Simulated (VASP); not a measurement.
# BaSrYNbO6 (F-43m) in VASP: further runs

BaSrYNbO6 is run at these levels: PBE-based screened hybrid with 35 % exact exchange, PBE-based screened hybrid with 40 % exact exchange, PBE-based screened hybrid with 60 % exact exchange, PBE-based screened hybrid with 75 % exact exchange; tasks: single point.

Program: VASP 6.6.1. These are calculated values, not measurements. Logs are shortened: lines on timing, memory, paths and dates and some standing lists are left out, and cuts for length are marked.

### 1 The cell of the first run

The structure is cubic, space group F-43m (No. 216). Conventional cell: a = 8.505 Å, b = 8.505 Å, c = 8.505 Å, α = 90.00°, β = 90.00°, γ = 90.00°. Within 4.0 Å of Ba (site symmetry -43m) lie 12 O at 3.01 Å and 4 Y at 3.68 Å and 4 Nb at 3.68 Å. Sr (site symmetry -43m) has 12 O at 3.01 Å and 4 Y at 3.68 Å and 4 Nb at 3.68 Å within 4.0 Å. Within 3.0 Å of Y (site symmetry -43m) lie 6 O at 2.24 Å. Within 2.7 Å of Nb (site symmetry -43m) lie 6 O at 2.02 Å. O (site symmetry 2mm) has 1 Nb at 2.02 Å and 1 Y at 2.24 Å within 2.7 Å.

### 2 Single point, PBE-based screened hybrid with 35 % exact exchange

Input file POSCAR:

```
BaSrYNbO6
1.0
    0.0000000000      4.2524644300      4.2524644300
    4.2524644300      0.0000000000      4.2524644300
    4.2524644300      4.2524644300      0.0000000000
Ba Sr Y Nb O
1 1 1 1 6
Direct
    0.2500000000      0.2500000000      0.2500000000
    0.7500000000      0.7500000000      0.7500000000
    0.5000000000      0.5000000000      0.5000000000
    0.0000000000      0.0000000000      0.0000000000
    0.7628976300      0.2371023700      0.2371023700
    0.2371023700      0.7628976300      0.7628976300
    0.7628976300      0.7628976300      0.2371023700
    0.2371023700      0.2371023700      0.7628976300
    0.2371023700      0.7628976300      0.2371023700
    0.7628976300      0.2371023700      0.7628976300
```

Input file INCAR.step1:

```
SYSTEM = BaSrYNbO6
PREC = Accurate ; ENCUT = 520
EDIFF = 1E-5 ; ISMEAR = 0
SIGMA = 0.01 ; LREAL = .False.
LASPH = .True. ; NELM = 80
ALGO = Normal ; ISIF = 2
LWAVE = .True. ; LCHARG = .False.
NBANDS = 51 ; GGA = PE
LUSENCCL = .False.
```

Input file INCAR.step2:

```
SYSTEM = BaSrYNbO6
PREC = Accurate ; ENCUT = 520
EDIFF = 1E-6 ; ISMEAR = 0
SIGMA = 0.01 ; LREAL = .False.
LASPH = .True. ; NELM = 80
ALGO = Normal ; ISIF = 2
LWAVE = .False. ; LCHARG = .False.
GGA = PE ; LHFCALC = .True.
AEXX = 0.35 ; HFSCREEN = 0.2078
PRECFOCK = Fast ; NBANDS = 51
ISTART = 1 ; LUSENCCL = .False.
```

Input file KPOINTS:

```
Automatic mesh
0
Gamma
  2 2 2
  0 0 0
```

Potentials or basis: VASP PAW PBE potentials, release 64 (Ba_sv, Sr_sv, Y_sv, Nb_sv, O).

Launch:

```sh
$ cat potpaw_PBE.64/Ba_sv/POTCAR potpaw_PBE.64/Sr_sv/POTCAR potpaw_PBE.64/Y_sv/POTCAR potpaw_PBE.64/Nb_sv/POTCAR potpaw_PBE.64/O/POTCAR > POTCAR
$ cp INCAR.step1 INCAR
$ mpirun -np 1 vasp_std > vasp.out
$ cp INCAR.step2 INCAR
$ mpirun -np 1 vasp_std > vasp.out
```

OUTCAR:

```text
SYSTEM = BaSrYNbO6
   PREC = Accurate
   ENCUT = 520
   EDIFF = 1E-6
   ISMEAR = 0
   LREAL = .False.
   LASPH = .True.
   NELM = 80
   ISIF = 2
   GGA = PE
   LHFCALC = .True.
   AEXX = 0.35
   HFSCREEN = 0.2078
   PRECFOCK = Fast
   ISTART = 1

 ion  position               nearest neighbor table
   1  0.250  0.250  0.250-   5 3.01   7 3.01  10 3.01   6 3.01   7 3.01   9 3.01   6 3.01   8 3.01
                            10 3.01   5 3.01   8 3.01   9 3.01   3 3.68   4 3.68   4 3.68   4 3.68
   2  0.750  0.750  0.750-   6 3.01   7 3.01  10 3.01   5 3.01   7 3.01   9 3.01   5 3.01   8 3.01
                            10 3.01   6 3.01   8 3.01   9 3.01   4 3.68   3 3.68   3 3.68   4 3.68
   3  0.500  0.500  0.500-   5 2.24   6 2.24   7 2.24   8 2.24   9 2.24  10 2.24   1 3.68   1 3.68
                             1 3.68   2 3.68   1 3.68   2 3.68   2 3.68   2 3.68
   4  0.000  0.000  0.000-   5 2.02   6 2.02   7 2.02   8 2.02   9 2.02  10 2.02   2 3.68   2 3.68
                             1 3.68   2 3.68   2 3.68   1 3.68   1 3.68   1 3.68
   5  0.763  0.237  0.237-   4 2.02   3 2.24   1 3.01   2 3.01   2 3.01   1 3.01
   6  0.237  0.763  0.763-   4 2.02   3 2.24   2 3.01   2 3.01   1 3.01   1 3.01
   7  0.763  0.763  0.237-   4 2.02   3 2.24   2 3.01   2 3.01   1 3.01   1 3.01
   8  0.237  0.237  0.763-   4 2.02   3 2.24   1 3.01   2 3.01   2 3.01   1 3.01
   9  0.237  0.763  0.237-   4 2.02   3 2.24   1 3.01   2 3.01   2 3.01   1 3.01
  10  0.763  0.237  0.763-   4 2.02   3 2.24   2 3.01   2 3.01   1 3.01   1 3.01

  LATTYP: Found a face centered cubic cell.
 ALAT       =     8.5049288600

  Lattice vectors:

 A1 = (   0.0000000000,   4.2524644300,   4.2524644300)
 A2 = (   4.2524644300,   0.0000000000,   4.2524644300)
 A3 = (   4.2524644300,   4.2524644300,   0.0000000000)

Analysis of symmetry for initial positions (statically):
=====================================================================
 Subroutine PRICEL returns:
 Original cell was already a primitive cell.

 Routine SETGRP: Setting up the symmetry group for a
 face centered cubic supercell.

 Subroutine GETGRP returns: Found 24 space group operations
 (whereof 24 operations were pure point group operations)
 out of a pool of 48 trial point group operations.

The static configuration has the point symmetry T_d .

Analysis of symmetry for dynamics (positions and initial velocities):
=====================================================================
 Subroutine PRICEL returns:
 Original cell was already a primitive cell.

 Routine SETGRP: Setting up the symmetry group for a
 face centered cubic supercell.

 Subroutine GETGRP returns: Found 24 space group operations
 (whereof 24 operations were pure point group operations)
 out of a pool of 48 trial point group operations.

The dynamic configuration has the point symmetry T_d .

 Subroutine INISYM returns: Found 24 space group operations
 (whereof 24 operations are pure point group operations),
 and found     1 'primitive' translations

----------------------------------------------------------------------------------------

                                     Primitive cell

  volume of cell :     153.7985

  direct lattice vectors                    reciprocal lattice vectors
     0.000000000  4.252464430  4.252464430    -0.117578879  0.117578879  0.117578879
     4.252464430  0.000000000  4.252464430     0.117578879 -0.117578879  0.117578879
     4.252464430  4.252464430  0.000000000     0.117578879  0.117578879 -0.117578879

  length of vectors
     6.013892870  6.013892870  6.013892870     0.203652592  0.203652592  0.203652592

  position of ions in fractional coordinates (direct lattice)
     0.250000000  0.250000000  0.250000000
     0.750000000  0.750000000  0.750000000
     0.500000000  0.500000000  0.500000000
     0.000000000  0.000000000  0.000000000
     0.762897630  0.237102370  0.237102370
     0.237102370  0.762897630  0.762897630
     0.762897630  0.762897630  0.237102370
     0.237102370  0.237102370  0.762897630
[... 48 lines left out ...]
   ENCUTFOCK=  -1.0 apply spherical cutoff to Coloumb kernel
   IVDW    =     0    specifies the selected vdW correction
   LEPSILON=     F    determine dielectric tensor
   LRPA    =     F    only Hartree local field effects (RPA)
 non-spin polarized calculation
 Gauss-broadening in eV      SIGMA  =   0.01
  energy-cutoff  :      520.00
  volume of cell :      153.80
 maximum number of plane-waves:      4184
 NGX is ok and might be reduce to    48
  NGX = 24; NGY = 24; NGZ = 24

 number of electron      80.0000003 magnetization

 Free energy of the ion-electron system (eV)
  ---------------------------------------------------
  ext. energy  EPLUGINS =         0.00000000
  ---------------------------------------------------
  free energy    TOTEN  =      -102.92042883 eV

  energy without entropy =     -102.92042883  energy(sigma->0) =     -102.92042883

 E-fermi :   1.4955     XC(G=0):  -7.7996

 val. band max:        1.2739052037   @ k =   0.0000   0.0000   0.0000
 cond. band min:       6.1987388289   @ k =   0.0000   0.0000   0.0000
 fundamental gap:      4.9248336252
 Fermi energy:         1.4954816897

 k-point     1 :       0.0000    0.0000    0.0000
  band No.  band energies     occupation
      1     -58.1227      2.00000
      2     -41.5061      2.00000
      3     -35.3789      2.00000
      4     -32.2204      2.00000
      5     -32.2204      2.00000
      6     -32.2204      2.00000
[... 43 lines left out ...]
     50      10.3233      0.00000
     51      10.3234      0.00000

 k-point     2 :       0.5000    0.0000    0.0000
  band No.  band energies     occupation
      1     -58.1228      2.00000
      2     -41.5061      2.00000
      3     -35.3792      2.00000
      4     -32.2204      2.00000
      5     -32.2204      2.00000
      6     -32.2202      2.00000
[... 43 lines left out ...]
     50      10.3773      0.00000
     51      10.3966      0.00000

 k-point     3 :       0.5000    0.5000    0.0000
  band No.  band energies     occupation
      1     -58.1228      2.00000
      2     -41.5060      2.00000
      3     -35.3793      2.00000
      4     -32.2208      2.00000
      5     -32.2208      2.00000
      6     -32.2205      2.00000
[... 43 lines left out ...]
     50      10.5246      0.00000
     51      10.5948      0.00000

------------------------ aborting loop because EDIFF is reached ----------------------------------------

  FORCE on cell =-STRESS in cart. coord.  units (eV):
  Direction    XX          YY          ZZ          XY          YZ          ZX
  --------------------------------------------------------------------------------------
  -------------------------------------------------------------------------------------
  Total       -7.6024265     -7.6024265     -7.6024265      0.0000000     -0.0000000     -0.0000000
  in kB      -79.1973681    -79.1973681    -79.1973681      0.0000000     -0.0000000     -0.0000000
  external PRESSURE =     -79.1973681 kB  Pullay stress =       0.0000000 kB

 VOLUME and BASIS-vectors are now :
 -----------------------------------------------------------------------------
  energy-cutoff  :      520.00
  volume of cell :      153.80
      direct lattice vectors                 reciprocal lattice vectors
     0.000000000  4.252464430  4.252464430    -0.117578879  0.117578879  0.117578879
     4.252464430  0.000000000  4.252464430     0.117578879 -0.117578879  0.117578879
     4.252464430  4.252464430  0.000000000     0.117578879  0.117578879 -0.117578879

 POSITION                                       TOTAL-FORCE (eV/Angst)
 -----------------------------------------------------------------------------------
      2.12623      2.12623      2.12623        -0.000000     -0.000000     -0.000000
      6.37870      6.37870      6.37870        -0.000000     -0.000000     -0.000000
      4.25246      4.25246      4.25246        -0.000000     -0.000000     -0.000000
      0.00000      0.00000      0.00000        -0.000000     -0.000000     -0.000000
      2.01654      4.25246      4.25246        -0.824935     -0.000000     -0.000000
      6.48839      4.25246      4.25246         0.824935     -0.000000     -0.000000
      4.25246      4.25246      6.48839        -0.000000     -0.000000      0.824935
      4.25246      4.25246      2.01654        -0.000000     -0.000000     -0.824935
      4.25246      2.01654      4.25246        -0.000000     -0.824935     -0.000000
      4.25246      6.48839      4.25246        -0.000000      0.824935     -0.000000
 -----------------------------------------------------------------------------------
    total drift:                                0.000025      0.000013     -0.000013

  FREE ENERGIE OF THE ION-ELECTRON SYSTEM (eV)
  ---------------------------------------------------
  free  energy   TOTEN  =      -102.9204288318 eV

  energy  without entropy=     -102.9204288318  energy(sigma->0) =     -102.92042883
```

Run time: 5.2 min. Hardware: 1 × NVIDIA H100 80GB with 1 thread of AMD EPYC 7R13 (Zen 3), shared host; peak memory 1.3 GiB.

Results:

```yaml
Free_energy: -102.9204 eV
Pressure: -7.9 GPa
Largest_force: 0.825 eV/Å
Band_gap_on_the_k_mesh: 4.92 eV
```

Forces in eV/Å, atoms in the order of the input:
```
Ba   0.000  0.000  0.000
Sr   0.000  0.000  0.000
Y    0.000  0.000  0.000
Nb   0.000  0.000  0.000
O   -0.825  0.000  0.000
O    0.825  0.000  0.000
O    0.000  0.000  0.825
O    0.000  0.000 -0.825
O    0.000 -0.825  0.000
O    0.000  0.825  0.000
```

Levels at points of the mesh, in eV from the valence-band top:
```
           k point  band 37  band 38  band 39  band 40  band 41  band 42  band 43  band 44
(0.00, 0.00, 0.00)    -0.43     0.00     0.00     0.00     4.92     4.92     4.92     6.73
(0.50, 0.00, 0.00)    -0.70    -0.61    -0.61    -0.40     5.85     5.87     5.87     8.02
(0.50, 0.50, 0.00)    -1.05    -0.63    -0.63    -0.06     5.02     6.40     6.40     8.30
```

Caveat: the k points lie up to 0.64 Å⁻¹ apart; the PAW data sets were made with another functional, which shifts forces and pressure a little; spin-orbit coupling is left out, which moves the levels of the heavy elements.

### 3 Single point, PBE-based screened hybrid with 40 % exact exchange

POSCAR is that of step 2.

Input file INCAR.step1:

```
SYSTEM = BaSrYNbO6
PREC     = Accurate       ! precision mode
ENCUT    = 520            ! plane-wave cutoff, eV
EDIFF    = 1E-5           ! SCF threshold, eV
ISMEAR   = 0              ! smearing method
SIGMA    = 0.01           ! smearing width, eV
LREAL    = .FALSE.        ! projectors in reciprocal space
LASPH    = .TRUE.         ! aspherical terms in the spheres
NELM     = 100            ! most SCF steps
ALGO     = Normal         ! electronic algorithm
ISIF     = 2              ! what is computed and relaxed
LWAVE    = .TRUE.         ! write WAVECAR
LCHARG   = .FALSE.        ! write CHGCAR
GGA      = PE             ! functional
NBANDS   = 51             ! bands
LUSENCCL = .FALSE.
```

Input file INCAR.step2:

```
SYSTEM = BaSrYNbO6
PREC     = Accurate       ! precision mode
ENCUT    = 520            ! plane-wave cutoff, eV
EDIFF    = 1E-7           ! SCF threshold, eV
ISMEAR   = 0              ! smearing method
SIGMA    = 0.01           ! smearing width, eV
LREAL    = .FALSE.        ! projectors in reciprocal space
LASPH    = .TRUE.         ! aspherical terms in the spheres
NELM     = 100            ! most SCF steps
ALGO     = Normal         ! electronic algorithm
ISIF     = 2              ! what is computed and relaxed
LWAVE    = .FALSE.        ! write WAVECAR
LCHARG   = .FALSE.        ! write CHGCAR
GGA      = PE             ! functional
LHFCALC  = .TRUE.         ! exact exchange
AEXX     = 0.4            ! exact-exchange fraction
HFSCREEN = 0.2078         ! screening, 1/A
PRECFOCK = Fast         
ISTART   = 1            
NBANDS   = 51             ! bands
LUSENCCL = .FALSE.
```

Input file KPOINTS:

```
regular mesh
0
G
  2 2 2
  0 0 0
```

Potentials or basis: VASP PAW PBE potentials, release 64 (Ba_sv, Sr_sv, Y_sv, Nb_sv, O).

Launch:

```sh
$ cat potpaw_PBE.64/Ba_sv/POTCAR potpaw_PBE.64/Sr_sv/POTCAR potpaw_PBE.64/Y_sv/POTCAR potpaw_PBE.64/Nb_sv/POTCAR potpaw_PBE.64/O/POTCAR > POTCAR
$ cp INCAR.step1 INCAR
$ mpirun -np 1 vasp_std > vasp.out
$ cp INCAR.step2 INCAR
$ mpirun -np 1 vasp_std > vasp.out
```

Run time: 5.7 min. Hardware: 1 × NVIDIA H100 80GB with 1 thread of AMD EPYC 7R13 (Zen 3), shared host; peak memory 1.3 GiB.

It converged, with:

| Quantity | Value |
| --- | --- |
| Free energy | -106.2218 eV |
| Pressure | -8.7 GPa |
| Largest force | 0.892 eV/Å |
| Band gap on the k mesh | 5.24 eV |

Forces on the atoms (eV/Å):
```
Ba   0.000  0.000  0.000
Sr   0.000  0.000  0.000
Y    0.000  0.000  0.000
Nb   0.000  0.000  0.000
O   -0.892  0.000  0.000
O    0.892  0.000  0.000
O    0.000  0.000  0.892
O    0.000  0.000 -0.892
O    0.000 -0.892  0.000
O    0.000  0.892  0.000
```

Levels at points of the mesh, in eV from the valence-band top:
```
           k point  band 36  band 37  band 38  band 39  band 40  band 41  band 42  band 43  band 44  band 45
(0.00, 0.00, 0.00)    -0.44    -0.44     0.00     0.00     0.00     5.24     5.24     5.24     7.05     7.11
(0.50, 0.00, 0.00)    -0.96    -0.72    -0.61    -0.61    -0.41     6.18     6.20     6.20     8.36     8.36
(0.50, 0.50, 0.00)    -1.23    -1.08    -0.64    -0.64    -0.06     5.34     6.73     6.73     8.64     8.71
```

Caveat: the k points lie up to 0.64 Å⁻¹ apart; the PAW data sets were made with another functional, which shifts forces and pressure a little; spin-orbit coupling is left out, which moves the levels of the heavy elements. A k mesh can miss the band edges.

### 4 Single point, PBE-based screened hybrid with 60 % exact exchange

POSCAR is that of step 3.

Input file INCAR.step1:

```
SYSTEM = BaSrYNbO6
PREC = Accurate
ENCUT = 520
EDIFF = 1E-5
ISMEAR = 0
SIGMA = 0.01
LREAL = .False.
LASPH = .True.
NELM = 60
ALGO = Normal
ISIF = 2
LWAVE = .True.
LCHARG = .False.
NBANDS = 51
GGA = PE
LUSENCCL = .False.
```

Input file INCAR.step2:

```
SYSTEM = BaSrYNbO6
PREC = Accurate
ENCUT = 520
EDIFF = 1E-6
ISMEAR = 0
SIGMA = 0.01
LREAL = .False.
LASPH = .True.
NELM = 60
ALGO = Normal
ISIF = 2
LWAVE = .False.
LCHARG = .False.
GGA = PE
LHFCALC = .True.
AEXX = 0.6
HFSCREEN = 0.2078
PRECFOCK = Fast
NBANDS = 51
ISTART = 1
LUSENCCL = .False.
```

Input file KPOINTS:

```
regular mesh
0
Gamma
  2 2 2
  0 0 0
```

Launch:

```sh
$ cat potpaw_PBE.64/Ba_sv/POTCAR potpaw_PBE.64/Sr_sv/POTCAR potpaw_PBE.64/Y_sv/POTCAR potpaw_PBE.64/Nb_sv/POTCAR potpaw_PBE.64/O/POTCAR > POTCAR
$ cp INCAR.step1 INCAR
$ mpirun -np 1 vasp_std > vasp.out
$ cp INCAR.step2 INCAR
$ mpirun -np 1 vasp_std > vasp.out
```

It took 6.2 min on 1 × NVIDIA H100 80GB with 1 thread of AMD EPYC 7R13 (Zen 3), shared host; peak memory 1.3 GiB.

The run converged. Its results:

* Free energy: -119.6672 eV
* Pressure: -11.8 GPa
* Largest force: 1.147 eV/Å
* Band gap on the k mesh: 6.56 eV

Forces on the atoms (eV/Å):
```
Ba   0.000  0.000  0.000
Sr   0.000  0.000  0.000
Y    0.000  0.000  0.000
Nb   0.000  0.000  0.000
O   -1.147  0.000  0.000
O    1.147  0.000  0.000
O    0.000  0.000  1.147
O    0.000  0.000 -1.147
O    0.000 -1.147  0.000
O    0.000  1.147  0.000
```

Levels at points of the mesh, in eV from the valence-band top:
```csv
k point,band 37,band 38,band 39,band 40,band 41,band 42,band 43,band 44
"(0.00, 0.00, 0.00)",-0.48,0.00,0.00,0.00,6.56,6.56,6.56,8.36
"(0.50, 0.00, 0.00)",-0.76,-0.63,-0.63,-0.43,7.54,7.55,7.55,9.78
"(0.50, 0.50, 0.00)",-1.17,-0.70,-0.70,-0.06,6.68,8.12,8.12,10.06
```

Caveat: the k points lie up to 0.64 Å⁻¹ apart; the PAW data sets were made with another functional, which shifts forces and pressure a little; spin-orbit coupling is left out, which moves the levels of the heavy elements.

### 5 Single point, PBE-based screened hybrid with 75 % exact exchange

POSCAR is that of step 4.

INCAR.step1, as its differences from that of step 4:

```diff
@@ -8,3 +8,3 @@
 LASPH = .True.
-NELM = 60
+NELM = 100
 ALGO = Normal
```

INCAR.step2, as its differences from that of step 4:

```diff
@@ -8,3 +8,3 @@
 LASPH = .True.
-NELM = 60
+NELM = 100
 ALGO = Normal
@@ -15,3 +15,3 @@
 LHFCALC = .True.
-AEXX = 0.6
+AEXX = 0.75
 HFSCREEN = 0.2078
```

KPOINTS is that of step 4.

Launch:

```sh
$ cat potpaw_PBE.64/Ba_sv/POTCAR potpaw_PBE.64/Sr_sv/POTCAR potpaw_PBE.64/Y_sv/POTCAR potpaw_PBE.64/Nb_sv/POTCAR potpaw_PBE.64/O/POTCAR > POTCAR
$ cp INCAR.step1 INCAR
$ mpirun -np 1 vasp_std > vasp.out
$ cp INCAR.step2 INCAR
$ mpirun -np 1 vasp_std > vasp.out
```

It took 6.6 min on 1 × NVIDIA H100 80GB with 1 thread of AMD EPYC 7R13 (Zen 3), shared host; peak memory 1.3 GiB.

The run converged. Its results:

| Property | Result |
| --- | --- |
| Free energy | -129.9879 eV |
| Pressure | -13.9 GPa |
| Largest force | 1.325 eV/Å |
| Band gap on the k mesh | 7.60 eV |

Forces in eV/Å, atoms in the order of the input:
```
Ba   0.000  0.000  0.000
Sr   0.000  0.000  0.000
Y    0.000  0.000  0.000
Nb   0.000  0.000  0.000
O   -1.325  0.000  0.000
O    1.325  0.000  0.000
O    0.000  0.000  1.325
O    0.000  0.000 -1.325
O    0.000 -1.325  0.000
O    0.000  1.325  0.000
```

Levels at points of the mesh, in eV from the valence-band top:
| k point | band 38 | band 39 | band 40 | band 41 | band 42 | band 43 |
| --- | --- | --- | --- | --- | --- | --- |
| (0.00, 0.00, 0.00) | 0.00 | 0.00 | 0.00 | 7.60 | 7.60 | 7.60 |
| (0.50, 0.00, 0.00) | -0.64 | -0.64 | -0.44 | 8.61 | 8.62 | 8.62 |
| (0.50, 0.50, 0.00) | -0.73 | -0.73 | -0.05 | 7.74 | 9.21 | 9.21 |

Caveat: the k points lie up to 0.64 Å⁻¹ apart; the PAW data sets were made with another functional, which shifts forces and pressure a little; spin-orbit coupling is left out, which moves the levels of the heavy elements.

### 6 The runs side by side

```tsv
level	share of exact exchange	gap on the mesh (eV)	pressure (GPa)	largest force (eV/Å)
PBE-based screened hybrid with 35 % exact exchange	0.35	4.92	-7.9	0.82
PBE-based screened hybrid with 40 % exact exchange	0.4	5.24	-8.7	0.89
PBE-based screened hybrid with 60 % exact exchange	0.6	6.56	-11.8	1.15
PBE-based screened hybrid with 75 % exact exchange	0.75	7.60	-13.9	1.33
```

Alike in all rows: task single point; potentials or basis VASP PAW PBE potentials, release 64 (Ba_sv, Sr_sv, Y_sv, Nb_sv, O); no spin polarisation; cell as given; k mesh 2 × 2 × 2; cutoff (eV) 520; smearing gaussian 0.01 eV.

Caveats: all runs use coarse meshes; the PAW data sets were made with another functional, which shifts forces and pressure a little; spin-orbit coupling is left out, which moves the levels of the heavy elements.

Absolute energies hang on the potentials; compare differences alone.
